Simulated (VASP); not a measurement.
# ZrVSi (P4/nmm) in VASP: notebook

Runs on ZrVSi. Level: r2SCAN. Tasks: single point.

All numbers are computed with VASP 6.6.1; they aren't measurements. Logs are shortened: lines on timing, memory, paths and dates and some standing lists are left out, and cuts for length are marked.

## 1. The cell of the first run

The structure is tetragonal, space group P4/nmm (No. 129). The conventional cell has a = 3.753 Å, b = 3.753 Å, c = 7.364 Å, α = 90.00°, β = 90.00°, γ = 90.00°. Within 3.8 Å of Zr (site symmetry 4mm) lie 5 Si at 2.79 to 2.95 Å and 4 V at 3.24 Å and 8 Zr at 3.38 to 3.75 Å. Within 3.4 Å of V (site symmetry -4m2) lie 4 Si at 2.59 Å and 4 V at 2.65 Å and 4 Zr at 3.24 Å. Si (site symmetry 4mm) has 4 V at 2.59 Å and 5 Zr at 2.79 to 2.95 Å within 3.4 Å.

## 2. Single point, r2SCAN (17.28 Å³/atom)

POSCAR

```
ZrVSi
1.0
    3.7527365026      0.0000000000      0.0000000000
    0.0000000000      3.7527365026      0.0000000000
    0.0000000000      0.0000000000      7.3640949877
Zr V Si
2 2 2
Direct
    0.5000000000      0.0000000000      0.6421178975
    0.0000000000      0.5000000000      0.3578821025
    0.0000000000      0.0000000000      0.0000000000
    0.5000000000      0.5000000000      0.0000000000
    0.5000000000      0.0000000000      0.2421096792
    0.0000000000      0.5000000000      0.7578903208
```

INCAR.step1

```
PREC = Accurate
ENCUT = 520
ISMEAR = 0
SIGMA = 0.1
LREAL = F
LASPH = T
NELM = 60
NBANDS = 38
GGA = PE
ALGO = Normal
EDIFF = 1E-4
LWAVE = T
LCHARG = F
```

INCAR.step2

```
PREC = Accurate
ENCUT = 520
EDIFF = 1E-6
ISMEAR = 0
SIGMA = 0.1
LREAL = F
LASPH = T
NELM = 60
ALGO = Normal
ISIF = 2
LWAVE = F
LCHARG = T
METAGGA = R2SCAN
LMIXTAU = T
LELF = T
LVHAR = T
NBANDS = 38
ISTART = 1
```

KPOINTS

```
Automatic mesh
0
Gamma
  10 10 6
```

Potentials or basis: VASP PAW PBE potentials, release 64 (Zr_sv, V_sv, Si).

On the command line:

```sh
cat potpaw_PBE.64/Zr_sv/POTCAR potpaw_PBE.64/V_sv/POTCAR potpaw_PBE.64/Si/POTCAR > POTCAR
cp INCAR.step1 INCAR
mpirun -np 1 vasp_std > vasp.out
cp INCAR.step2 INCAR
mpirun -np 1 vasp_std > vasp.out
```

OUTCAR:

```text
PREC = Accurate
   ENCUT = 520
   EDIFF = 1E-6
   ISMEAR = 0
   LREAL = F
   LASPH = T
   NELM = 60
   ISIF = 2
   METAGGA = R2SCAN
   ISTART = 1

 ion  position               nearest neighbor table
   1  0.500  0.000  0.642-   6 2.79   6 2.79   6 2.79   6 2.79   5 2.95   3 3.24   3 3.24   4 3.24
                             4 3.24   2 3.38   2 3.38   2 3.38   2 3.38
   2  0.000  0.500  0.358-   5 2.79   5 2.79   5 2.79   5 2.79   6 2.95   3 3.24   4 3.24   4 3.24
                             3 3.24   1 3.38   1 3.38   1 3.38   1 3.38
   3  0.000  0.000  0.000-   5 2.59   6 2.59   6 2.59   5 2.59   4 2.65   4 2.65   4 2.65   4 2.65
                             1 3.24   2 3.24   2 3.24   1 3.24
   4  0.500  0.500  0.000-   5 2.59   6 2.59   5 2.59   6 2.59   3 2.65   3 2.65   3 2.65   3 2.65
                             2 3.24   1 3.24   2 3.24   1 3.24
   5  0.500  0.000  0.242-   3 2.59   4 2.59   4 2.59   3 2.59   2 2.79   2 2.79   2 2.79   2 2.79
                             1 2.95
   6  0.000  0.500  0.758-   3 2.59   4 2.59   3 2.59   4 2.59   1 2.79   1 2.79   1 2.79   1 2.79
                             2 2.95

  LATTYP: Found a simple tetragonal cell.
 ALAT       =     3.7527365026
 C/A-ratio  =     1.9623266868

  Lattice vectors:

 A1 = (   3.7527365026,   0.0000000000,   0.0000000000)
 A2 = (   0.0000000000,   3.7527365026,   0.0000000000)
 A3 = (   0.0000000000,   0.0000000000,   7.3640949877)

Analysis of symmetry for initial positions (statically):
=====================================================================
 Subroutine PRICEL returns:
 Original cell was already a primitive cell.

 Routine SETGRP: Setting up the symmetry group for a
 simple tetragonal supercell.

 Subroutine GETGRP returns: Found 16 space group operations
 (whereof  8 operations were pure point group operations)
 out of a pool of 16 trial point group operations.

The static configuration has the point symmetry D_2d.
 The point group associated with its full space group is D_4h.

Analysis of symmetry for dynamics (positions and initial velocities):
=====================================================================
 Subroutine PRICEL returns:
 Original cell was already a primitive cell.

 Routine SETGRP: Setting up the symmetry group for a
 simple tetragonal supercell.

 Subroutine GETGRP returns: Found 16 space group operations
 (whereof  8 operations were pure point group operations)
 out of a pool of 16 trial point group operations.

The dynamic configuration has the point symmetry D_2d.
 The point group associated with its full space group is D_4h.

 Subroutine INISYM returns: Found 16 space group operations
 (whereof  8 operations are pure point group operations),
 and found     1 'primitive' translations

----------------------------------------------------------------------------------------

                                     Primitive cell

  volume of cell :     103.7088

  direct lattice vectors                    reciprocal lattice vectors
     3.752736503  0.000000000  0.000000000     0.266472213  0.000000000  0.000000000
     0.000000000  3.752736503  0.000000000     0.000000000  0.266472213  0.000000000
     0.000000000  0.000000000  7.364094988     0.000000000  0.000000000  0.135794012

  length of vectors
     3.752736503  3.752736503  7.364094988     0.266472213  0.266472213  0.135794012

  position of ions in fractional coordinates (direct lattice)
     0.500000000  0.000000000  0.642117898
     0.000000000  0.500000000  0.357882102
     0.000000000  0.000000000  0.000000000
     0.500000000  0.500000000  0.000000000
     0.500000000  0.000000000  0.242109679
     0.000000000  0.500000000  0.757890321

  ion indices of the primitive-cell ions
   primitive index   ion index
                 1           1
                 2           2
                 3           3
                 4           4
                 5           5
                 6           6

----------------------------------------------------------------------------------------

 KPOINTS: Automatic mesh

Automatic generation of k-mesh.
 Grid dimensions read from file:
 generate k-points for:   10   10    6

 Generating k-lattice:

  Cartesian coordinates                     Fractional coordinates (reciprocal lattice)
     0.026647221  0.000000000  0.000000000     0.100000000  0.000000000  0.000000000
     0.000000000  0.026647221  0.000000000     0.000000000  0.100000000  0.000000000
     0.000000000  0.000000000  0.022632335     0.000000000  0.000000000  0.166666667

  Length of vectors
     0.026647221  0.026647221  0.022632335

  Shift w.r.t. Gamma in fractional coordinates (k-lattice)
     0.000000000  0.000000000  0.000000000

 Subroutine IBZKPT returns following result:
 ===========================================

 Found     84 irreducible k-points:

 Following reciprocal coordinates:
            Coordinates               Weight
  0.000000  0.000000  0.000000      1.000000
  0.100000  0.000000  0.000000      4.000000
  0.200000  0.000000  0.000000      4.000000
  0.300000  0.000000  0.000000      4.000000
  0.400000  0.000000  0.000000      4.000000
  0.500000  0.000000  0.000000      2.000000
[... 16 lines left out ...]
  0.100000  0.000000  0.166667      8.000000
  0.200000  0.000000  0.166667      8.000000
 [... further k-points ...]
   k-points           NKPTS =     84   k-points in BZ     NKDIM =     84   number of bands    NBANDS=     38
   number of dos      NEDOS =    301   number of ions     NIONS =      6
   total plane-waves  NPLWV =  43904
   dimension x,y,z NGX =    28 NGY =   28 NGZ =   56
   dimension x,y,z NGXF=    56 NGYF=   56 NGZF=  112
   ions per type =               2   2   2
   NGX,Y,Z   is equivalent  to a cutoff of  12.40, 12.40, 12.64 a.u.
   NGXF,Y,Z  is equivalent  to a cutoff of  24.81, 24.81, 25.28 a.u.
 SYSTEM =  unknown system
   PREC   = accura    normal or accurate (medium, high low for compatibility)
   ISTART =      1    job   : 0-new  1-cont  2-samecut
   ICHARG =      0    charge: 1-file 2-atom 10-const
   ISPIN  =      1    spin polarized calculation?
   LNONCOLLINEAR =      F non collinear calculations
   LSORBIT =      F    spin-orbit coupling
   LASPH  =      T    aspherical Exc in radial PAW
   ENCUT  =  520.0 eV  38.22 Ry    6.18 a.u.   6.98  6.98 13.69*2*pi/ulx,y,z
   NELM   =     60;   NELMIN=  2; NELMDL=  0     # of ELM steps
   EDIFF  = 0.1E-05   stopping-criterion for ELM
   LREAL  =      F    real-space projection
   EDIFFG = 0.1E-04   stopping-criterion for IOM
   NSW    =      0    number of steps for IOM
   IBRION =     -1    ionic relax: 0-MD 1-quasi-New 2-CG
   NFREE  =      0    steps in history (QN), initial steepest desc. (CG)
   ISIF   =      2    stress and relaxation
   ISYM   =      2    0-nonsym 1-usesym 2-fastsym
   POTIM  = 0.5000    time-step for ionic-motion
   TEBEG  =    0.0;   TEEND  =   0.0 temperature during run
   PSTRESS=    0.0 pullay stress
   NELECT =      58.0000    total number of electrons
   NUPDOWN=      -1.0000    fix difference up-down
   EMIN   =  10.00;   EMAX   =-10.00  energy-range for DOS
   EFERMI =   0.00;   METHOD = LEGACY
   ISMEAR =     0;   SIGMA  =   0.10  broadening in eV -4-tet -1-fermi 0-gaus
   EFERMI_NEDOS =   21; number of points for ismear=-14 and -15
   IALGO  =     38    algorithm
   IMIX   =      4    mixing-type and parameters
     AMIX     =   0.40;   BMIX     =  1.00
     AMIX_MAG =   1.60;   BMIX_MAG =  1.00
  volume/ion in A,a.u.               =      17.28       116.64
  Fermi-wavevector in a.u.,A,eV,Ry     =   1.348794  2.548851 24.752338  1.819245
  Thomas-Fermi vector in A             =   2.476434
   LORBIT       =      0    0 simple, 1 ext, 2 COOP (PROOUT), +10 PAW based schemes
   METAGGA = R2SCAN    functional components
   LHFCALC =     F    Hartree Fock is set to
   AEXX    =    0.0000 exact exchange contribution
   IVDW    =     0    specifies the selected vdW correction
   LEPSILON=     F    determine dielectric tensor
   LRPA    =     F    only Hartree local field effects (RPA)
 non-spin polarized calculation
 Gauss-broadening in eV      SIGMA  =   0.10
  energy-cutoff  :      520.00
  volume of cell :      103.71
 maximum number of plane-waves:      2822
 NGX is ok and might be reduce to    28
   NGX = 13   NGY = 13   NGZ = 27

 number of electron      58.0000001 magnetization

 Free energy of the ion-electron system (eV)
  ---------------------------------------------------
  ext. energy  EPLUGINS =         0.00000000
  ---------------------------------------------------
  free energy    TOTEN  =       -96.03648283 eV

  energy without entropy =      -96.02196701  energy(sigma->0) =      -96.02922492

 E-fermi :   8.9741     XC(G=0): -12.4074

 val. band max:        8.9685993298   @ k =   0.4000   0.2000   0.0000
 cond. band min:       8.9813115619   @ k =   0.4000   0.2000   0.1667
 fundamental gap:      0.0127122321
 Fermi energy:         8.9740763925

 k-point     1 :       0.0000    0.0000    0.0000
  band No.  band energies     occupation
      1     -57.6779      2.00000
      2     -57.5408      2.00000
      3     -41.3558      2.00000
      4     -41.3031      2.00000
      5     -30.5358      2.00000
      6     -30.5358      2.00000
[... 30 lines left out ...]
     37      11.6659      0.00000
     38      11.6748      0.00000

 k-point     2 :       0.1000    0.0000    0.0000
  band No.  band energies     occupation
      1     -57.6745      2.00000
      2     -57.5441      2.00000
      3     -41.3538      2.00000
      4     -41.3037      2.00000
      5     -30.5263      2.00000
      6     -30.5248      2.00000
[... 30 lines left out ...]
     37      11.5733      0.00000
     38      11.8090      0.00000

 k-point     3 :       0.2000    0.0000    0.0000
  band No.  band energies     occupation
      1     -57.6647      2.00000
      2     -57.5537      2.00000
      3     -41.3482      2.00000
      4     -41.3055      2.00000
      5     -30.4982      2.00000
      6     -30.4927      2.00000
[... 30 lines left out ...]
     37      11.5960      0.00000
[... 781 lines left out ...]
 k-point    23 :       0.1000    0.0000    0.1667
  band No.  band energies     occupation
      1     -57.6745      2.00000
      2     -57.5441      2.00000
      3     -41.3538      2.00000
      4     -41.3036      2.00000
      5     -30.5263      2.00000
      6     -30.5248      2.00000
[... 30 lines left out ...]
     37      11.8078      0.00000
     38      11.8361      0.00000

 k-point    24 :       0.2000    0.0000    0.1667
  band No.  band energies     occupation
      1     -57.6647      2.00000
      2     -57.5537      2.00000
      3     -41.3482      2.00000
      4     -41.3055      2.00000
      5     -30.4982      2.00000
      6     -30.4927      2.00000
[... 30 lines left out ...]
     37      11.5891      0.00000
     38      11.8463      0.00000

 [... further k-points ...]
[... 5 lines left out ...]
  --------------------------------------------------------------------------------------
  -------------------------------------------------------------------------------------
  Total       -5.3507305     -5.3507305     -5.3608848      0.0000000      0.0000000     -0.0000000
  in kB      -82.6624242    -82.6624242    -82.8192954      0.0000000      0.0000000     -0.0000000
  external PRESSURE =     -82.7147146 kB  Pullay stress =       0.0000000 kB

 VOLUME and BASIS-vectors are now :
 -----------------------------------------------------------------------------
  energy-cutoff  :      520.00
  volume of cell :      103.71
      direct lattice vectors                 reciprocal lattice vectors
     3.752736503  0.000000000  0.000000000     0.266472213  0.000000000  0.000000000
     0.000000000  3.752736503  0.000000000     0.000000000  0.266472213  0.000000000
     0.000000000  0.000000000  7.364094988     0.000000000  0.000000000  0.135794012

 POSITION                                       TOTAL-FORCE (eV/Angst)
 -----------------------------------------------------------------------------------
      1.87637      0.00000      4.72862         0.000000      0.000000     -0.006882
      0.00000      1.87637      2.63548        -0.000000     -0.000000      0.006882
      0.00000      0.00000      0.00000         0.000000     -0.000000      0.000000
      1.87637      1.87637      0.00000         0.000000      0.000000      0.000000
      1.87637      0.00000      1.78292         0.000000      0.000000      0.014746
      0.00000      1.87637      5.58118         0.000000      0.000000     -0.014746
 -----------------------------------------------------------------------------------
    total drift:                                0.000000      0.000000     -0.000000

  FREE ENERGIE OF THE ION-ELECTRON SYSTEM (eV)
  ---------------------------------------------------
  free  energy   TOTEN  =       -96.0364828312 eV

  energy  without entropy=      -96.0219670099  energy(sigma->0) =      -96.02922492
```

Run time: 10 min. Hardware: 1 thread of AMD EPYC 9R45 (Zen 5), shared host; peak memory 0.38 GiB.

What came out:

| Quantity | Value |
| --- | --- |
| Free energy | -96.0365 eV |
| Pressure | -8.3 GPa |
| Largest force | 0.015 eV/Å |
| Band gap on the k mesh | zero (bands 29 and 30 overlap by 1.33 eV) |

Forces in eV/Å, atoms in the order of the input:
```
Zr   0.000  0.000 -0.007
Zr   0.000  0.000  0.007
V    0.000  0.000  0.000
V    0.000  0.000  0.000
Si   0.000  0.000  0.015
Si   0.000  0.000 -0.015
```

Levels at points of the mesh, in eV from the Fermi level:
```tsv
k point	band 27	band 28	band 29	band 30	band 31	band 32
(0.00, 0.00, 0.00)	-0.21	-0.21	0.07	1.16	1.16	1.58
(0.50, 0.00, 0.00)	-0.60	-0.60	-0.24	-0.24	0.86	0.86
(0.50, 0.50, 0.00)	-1.04	-1.04	-0.64	-0.64	1.36	1.36
(0.00, 0.00, 0.50)	-0.84	-0.51	-0.51	1.53	1.63	1.63
(0.50, 0.00, 0.50)	-0.16	-0.16	0.26	0.26	0.39	0.39
(0.50, 0.50, 0.50)	-1.00	-1.00	-0.71	-0.71	1.40	1.40
```

Caveat: the cell differs from its parent crystal (volume scaled by 1.06, then relaxed in part); the PAW data sets were made with another functional, which shifts forces and pressure a little.

## 3. Single point, r2SCAN (15.33 Å³/atom)

POSCAR

```
ZrVSi
1.0
    3.6005343267      0.0000000000      0.0000000000
    0.0000000000      3.6005343267      0.0000000000
    0.0000000000      0.0000000000      7.0942028397
Zr V Si
2 2 2
Direct
    0.5000000000      0.0000000000      0.6400730020
    0.0000000000      0.5000000000      0.3599269980
    0.0000000000      0.0000000000      0.0000000000
    0.5000000000      0.5000000000      0.0000000000
    0.5000000000      0.0000000000      0.2456519240
    0.0000000000      0.5000000000      0.7543480760
```

INCAR.step1

```
ALGO = Normal
EDIFF = 1E-4
ENCUT = 520
GGA = PE
ISMEAR = 0
LASPH = True
LCHARG = False
LREAL = False
LWAVE = True
NBANDS = 38
NELM = 100
PREC = Accurate
SIGMA = 0.1
```

INCAR.step2

```
ALGO = Normal
EDIFF = 1E-7
ENCUT = 520
ISIF = 2
ISMEAR = 0
ISTART = 1
LASPH = True
LCHARG = False
LMIXTAU = True
LREAL = False
LWAVE = False
METAGGA = R2SCAN
NBANDS = 38
NELM = 100
PREC = Accurate
SIGMA = 0.1
```

KPOINTS

```
k-points
0
Gamma
  10 10 6
```

Potentials or basis: VASP PAW PBE potentials, release 64 (Zr_sv, V_sv, Si).

On the command line:

```sh
cat potpaw_PBE.64/Zr_sv/POTCAR potpaw_PBE.64/V_sv/POTCAR potpaw_PBE.64/Si/POTCAR > POTCAR
cp INCAR.step1 INCAR
mpirun -np 1 vasp_std > vasp.out
cp INCAR.step2 INCAR
mpirun -np 1 vasp_std > vasp.out
```

Run time: 8.8 min. Hardware: 1 thread of Intel Xeon 6975P-C (Granite Rapids), shared host; peak memory 0.39 GiB.

The run converged. Its results:

```
Free energy            : -95.9875 eV
Pressure               : 11.6 GPa
Largest force          : 0.016 eV/Å
Band gap on the k mesh : zero (bands 29 and 30 overlap by 1.41 eV)
```

Forces on the atoms (eV/Å):
```
Zr   0.000  0.000 -0.010
Zr   0.000  0.000  0.010
V    0.000  0.000  0.000
V    0.000  0.000  0.000
Si   0.000  0.000  0.016
Si   0.000  0.000 -0.016
```

Levels at points of the mesh, in eV from the Fermi level:
```
           k point  band 26  band 27  band 28  band 29  band 30  band 31  band 32  band 33
(0.00, 0.00, 0.00)    -1.01    -0.05     0.01     0.01     1.36     1.36     1.79     1.80
(0.50, 0.00, 0.00)    -1.37    -0.72    -0.72    -0.20    -0.20     0.93     0.93     1.43
(0.50, 0.50, 0.00)    -1.09    -0.92    -0.92    -0.65    -0.65     1.54     1.54     2.34
(0.00, 0.00, 0.50)    -1.10    -1.07    -0.34    -0.34     1.69     1.87     1.87     1.93
(0.50, 0.00, 0.50)    -1.42    -0.16    -0.16     0.20     0.20     0.43     0.43     1.44
(0.50, 0.50, 0.50)    -1.49    -1.11    -1.11    -0.70    -0.70     1.59     1.59     2.34
```

Caveat: the cell differs from its parent crystal (volume scaled by 0.94, then relaxed in part); the PAW data sets were made with another functional, which shifts forces and pressure a little.

(Part 1 of 2 ends here.)
